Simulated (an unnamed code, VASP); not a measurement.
# SiO2 in two plane-wave programs, part 2 of 2

Aim: how closely do two programs agree when they are given the same cell, functional and k mesh? The structure shown is the end of the unnamed-code relaxation below.

VASP 6.6.1 and the unnamed code.

So far. Step 3 (VASP: single point, PBEsol, pair 1): The run ends at a pressure of 12.93 GPa, with forces up to 0.014 eV/Å.

**6. VASP: single point, PBEsol, pair 2**

Level of this step: PBEsol; plane waves and PAW (Si, O) (VASP).

The same cell, functional, mesh and smearing now go to VASP, with its own data sets.

INCAR reads:

```
SYSTEM = SiO2
PREC = Accurate
ENCUT = 600
EDIFF = 1E-06
NELM = 120
ISMEAR = -1
SIGMA = 0.02
LREAL = .FALSE.
ALGO = Normal
GGA = PS
NBANDS = 22
LORBIT = 11
LWAVE = .FALSE.
LCHARG = .FALSE.
ISIF = 2
LASPH = .TRUE.
GGA_COMPAT = .FALSE.
EFERMI = MIDGAP
KPAR = 2
```

POSCAR reads:

```
SiO2
1.0
    4.1106531200      0.0000000000      0.0000000000
    0.0000000000      4.1106531200      0.0000000000
    0.0000000000      0.0000000000      2.7080801235
Si O
2 4
Direct
    0.0000000000      0.0000000000      0.0000000000
    0.5000000000      0.5000000000      0.5000000000
    0.3043954486      0.3043954486      0.0000000000
    0.1956045514      0.8043954486      0.5000000000
    0.6956045514      0.6956045514      0.0000000000
    0.8043954486      0.1956045514      0.5000000000
```

KPOINTS reads:

```
Automatic mesh
0
Gamma
7 7 10
0 0 0
```

The projector-augmented-wave data sets are Si and O (PBE family, release 64).

On the command line:

```bash
$ mpirun -np 2 vasp_std
```

Numbers of over 12 decimals in the logs are rounded to 6 here.

The program printed:

```text
[banner, memory and clock lines left out]
running    2 mpi-ranks, on    1 nodes
[...]
[... a notice as in an earlier step ...]

 LDA part: xc-table for (Slater+PW92), standard interpolation
 POSCAR, INCAR and KPOINTS ok, starting setup
[...]
entering main loop
       N       E                     dE             d eps       ncg     rms          rms(c)
DAV:   1     0.164628578947E+03    0.16463E+03   -0.19714E+04  2656   0.158E+03
DAV:   2    -0.460610576871E+02   -0.21069E+03   -0.20228E+03  3494   0.325E+02
DAV:   3    -0.531564088388E+02   -0.70954E+01   -0.70736E+01  3360   0.600E+01
DAV:   4    -0.532034547705E+02   -0.47046E-01   -0.47024E-01  3270   0.566E+00
[...]
DAV:  10    -0.489292790153E+02   -0.93996E-04   -0.23856E-04  3258   0.127E-01    0.350E-02
DAV:  11    -0.489292659016E+02    0.13114E-04   -0.60651E-05  3282   0.574E-02    0.475E-03
DAV:  12    -0.489292659400E+02   -0.38395E-07   -0.21748E-06  2644   0.117E-02
   1 F= -.48929266E+02 E0= -.48929266E+02  d E =0.000000E+00
```

Hardware: 2 MPI ranks of Intel Xeon 6975P-C (Granite Rapids), shared host.

From OUTCAR (step 6):

```text
  Total        3.4242458      3.4242458      0.2543495      0.0000000      0.0000000      0.0000000
  in kB      119.8925902    119.8925902      8.9054985      0.0000000      0.0000000      0.0000000
  external PRESSURE =      82.8968929 kB  Pullay stress =       0.0000000 kB

 POSITION                                       TOTAL-FORCE (eV/Angst)
 -----------------------------------------------------------------------------------
      0.00000      0.00000      0.00000         0.000000      0.000000     -0.000000
      2.05533      2.05533      1.35404         0.000000      0.000000     -0.000000
      1.25126      1.25126      0.00000        -0.013180     -0.013180      0.000000
      0.80406      3.30659      1.35404         0.013180     -0.013180     -0.000000
      2.85939      2.85939      0.00000         0.013180      0.013180     -0.000000
      3.30659      0.80406      1.35404        -0.013180      0.013180     -0.000000
 -----------------------------------------------------------------------------------
    total drift:                                0.000000      0.000000      0.000000

  FREE ENERGIE OF THE ION-ELECTRON SYSTEM (eV)
  ---------------------------------------------------
  free  energy   TOTEN  =       -48.9292659400 eV

  energy  without entropy=      -48.9292659400  energy(sigma->0) =      -48.92926594

[... 1 part as in an earlier step ...]

[... 2 further parts left out ...]
[key lines of the parts left out:]
E-fermi :  11.3199
```

The run ends at a pressure of 8.29 GPa, with forces up to 0.019 eV/Å.

**7. Side by side**

Compared:

| quantity | unnamed code | VASP | difference |
| --- | --- | --- | --- |
| pressure (GPa) | 7.85 | 8.29 | -0.44 |
| gap on the k mesh (eV) | 5.712 | 5.715 | -0.003 |

The largest component of a force difference here is 13 meV/Å. A gap on the mesh is an upper bound, since the band edges may lie between its points.

**8. The unnamed code: relaxation, PBEsol**

This run makes the geometry at which the two programs are then compared. The cell compared in this pair holds 46.43 Å³, against 45.76 Å³ for the pair before.

The structure compared here is the end of the unnamed-code relaxation.

input.yaml reads:

```yaml
crystal:
  lattice:
    - [4.15259856, 0.0, 0.0]
    - [0.0, 4.15259856, 0.0]
    - [0.0, 0.0, 2.694157534]
  atoms:
    - { symbol: Si, position: [0.0, 0.0, 0.0] }
    - { symbol: Si, position: [0.5, 0.5, 0.5] }
    - { symbol: O, position: [0.3060585, 0.3060585, 0.0] }
    - { symbol: O, position: [0.1939415, 0.8060585, 0.5] }
    - { symbol: O, position: [0.6939415, 0.6939415, 0.0] }
    - { symbol: O, position: [0.8060585, 0.1939415, 0.5] }
kpoints:
  mp_grid: { grid: [7, 7, 10] }
scf:
  occupations: { method: fermi_dirac, width: 0.02 }
hamiltonian:
  xc: pbesol
  pseudopotentials: { kind: paw, paw: { folder: soft_1 }, xc_functional: pbe }
basis:
  ecutwfc: 600
output:
  forces: true
  stress: true
relax:
  f_tol: 0.005
  max_steps: 70
  cell: { stress_tol: 0.02, p_target: 0, fix: [a, b, alpha, beta, gamma] }
```

On the command line:

```bash
$ dft run input.yaml --threads 4 --pin off --max-ram 10240MiB --backend cpu --events-out ev --progress --plain --runs-dir out
```

The program printed:

```text
[...]
Crystal: 6 atoms, lattice volume = 46.458 Å³
Basis set: ecut = 600 eV, 1559 PW (Γ), exchange–correlation on 72×72×48 points (8 copies of the dense FFT grid, shifted against one another)
Bands: 22, of which v1, the nominal top of the filled ones, is band 16 counted from 1 (15 counted from 0)
Symmetry: 16 space group operations
[...]
k-points: 60 of 490
[...]
cell:  # Å, volume = 46.4299 Å³
    - [4.15259856, 0, 0]
    - [0, 4.15259856, 0]
    - [0, 0, 2.692515]
  atoms:
    - { symbol: Si, position: [0, 0, 0] }
    - { symbol: Si, position: [0.5, 0.5, 0.500000] }
    - { symbol: O, position: [0.305145, 0.305145, 0] }
    - { symbol: O, position: [0.194855, 0.805145, 0.500000] }
    - { symbol: O, position: [0.694855, 0.694855, 0] }
    - { symbol: O, position: [0.805145, 0.194855, 0.500000] }
[key lines of the parts left out:]
SCF converged after 4 iterations
Free energy (F): -3492.845746 eV
Fermi energy:    13.310153 eV
P = ⅓ Tr σ = 3.6967 GPa (36.967 kbar)
```

Together with a second run for the bands (not shown), it took 6.1 s on 4 threads of Intel Xeon at 2.60GHz (Ice Lake), shared host.

**9. VASP: single point, PBEsol, pair 3**

The same cell, functional, mesh and smearing now go to VASP, with its own data sets.

INCAR is that of step 6.

POSCAR reads:

```
SiO2
1.0
    4.1525985600      0.0000000000      0.0000000000
    0.0000000000      4.1525985600      0.0000000000
    0.0000000000      0.0000000000      2.6925154429
Si O
2 4
Direct
    0.0000000000      0.0000000000      0.0000000000
    0.5000000000      0.5000000000      0.5000000000
    0.3051446251      0.3051446251      0.0000000000
    0.1948553749      0.8051446251      0.5000000000
    0.6948553749      0.6948553749      0.0000000000
    0.8051446251      0.1948553749      0.5000000000
```

KPOINTS is that of step 6.

On the command line:

```bash
$ mpirun -np 2 vasp_std
```

The program printed:

```text
[... set-up lines as in an earlier step ...]
 entering main loop
       N       E                     dE             d eps       ncg     rms          rms(c)
DAV:   1     0.165790653589E+03    0.16579E+03   -0.19603E+04  2656   0.158E+03
DAV:   2    -0.456471872104E+02   -0.21144E+03   -0.20193E+03  3500   0.322E+02
DAV:   3    -0.531532145346E+02   -0.75060E+01   -0.74780E+01  3354   0.610E+01
DAV:   4    -0.532071529108E+02   -0.53938E-01   -0.53910E-01  3276   0.591E+00
[...]
DAV:  10    -0.489812032529E+02   -0.99411E-04   -0.30846E-04  3228   0.143E-01    0.373E-02
DAV:  11    -0.489811852518E+02    0.18001E-04   -0.74407E-05  3300   0.636E-02    0.622E-03
DAV:  12    -0.489811853455E+02   -0.93740E-07   -0.37982E-06  2906   0.147E-02
   1 F= -.48981185E+02 E0= -.48981185E+02  d E =0.000000E+00
```

Hardware: 2 MPI ranks of Intel Xeon 6975P-C (Granite Rapids), shared host.

OUTCAR, selected parts (step 9):

```text
  Total        1.6511488      1.6511488      0.2831890      0.0000000      0.0000000      0.0000000
  in kB       56.9768850     56.9768850      9.7721224      0.0000000      0.0000000      0.0000000
  external PRESSURE =      41.2419641 kB  Pullay stress =       0.0000000 kB

 POSITION                                       TOTAL-FORCE (eV/Angst)
 -----------------------------------------------------------------------------------
      0.00000      0.00000      0.00000        -0.000000      0.000000      0.000000
      2.07630      2.07630      1.34626        -0.000000      0.000000      0.000000
      1.26714      1.26714      0.00000        -0.019640     -0.019640      0.000000
      0.80916      3.34344      1.34626         0.019640     -0.019640      0.000000
      2.88546      2.88546      0.00000         0.019640      0.019640      0.000000
      3.34344      0.80916      1.34626        -0.019640      0.019640      0.000000
 -----------------------------------------------------------------------------------
    total drift:                                0.000000      0.000000     -0.000000

  FREE ENERGIE OF THE ION-ELECTRON SYSTEM (eV)
  ---------------------------------------------------
  free  energy   TOTEN  =       -48.9811853455 eV

  energy  without entropy=      -48.9811853455  energy(sigma->0) =      -48.98118535

[... 1 part as in an earlier step ...]

[... 2 further parts left out ...]
[key lines of the parts left out:]
E-fermi :  11.0071
```

The run ends at a pressure of 4.12 GPa, with forces up to 0.028 eV/Å.

**10. Comparison**

The two programs side by side:

| quantity | unnamed code | VASP | difference |
| --- | --- | --- | --- |
| pressure (GPa) | 3.70 | 4.12 | -0.43 |
| gap on the k mesh (eV) | 5.534 | 5.536 | -0.002 |

The largest component of a force difference here is 20 meV/Å. A gap on the mesh is an upper bound, since the band edges may lie between its points.

**11. What came out**

* difference in gap on the k mesh (single point, PBEsol, pair 1): -0.0036 eV
* difference in gap on the k mesh (single point, PBEsol, pair 2): -0.0027 eV
* r.m.s. force difference (single point, PBEsol, pair 2): 8.8 meV/Å
* r.m.s. force difference (single point, PBEsol, pair 3): 13 meV/Å

In words: The r.m.s. force difference is 13 meV/Å (single point, PBEsol, pair 3), beyond the 12 meV/Å picked in this series as the mark of a large difference. What causes the difference of the single point, PBEsol, pair 3 pair stays open here. 3 further pairs of this series are not shown here. Such differences can come from data sets, numerical settings and the points named under the comparisons, not from the functional's error against experiment.

[Lines on the potential files, build, host, timing and source positions are cut from VASP's logs without a mark.]

[Logs are printed without paths, hosts, clocks, repeated set-up lines and the standing remarks that a program may print on its own settings, such as how far it seeks lower states.]

[Hosts, paths, dates, database ids (printed as entryN), source tags and the programs' standing remarks are cut or masked in the printed files.]

[VASP runs that did not converge can be left out without a line of their own.]
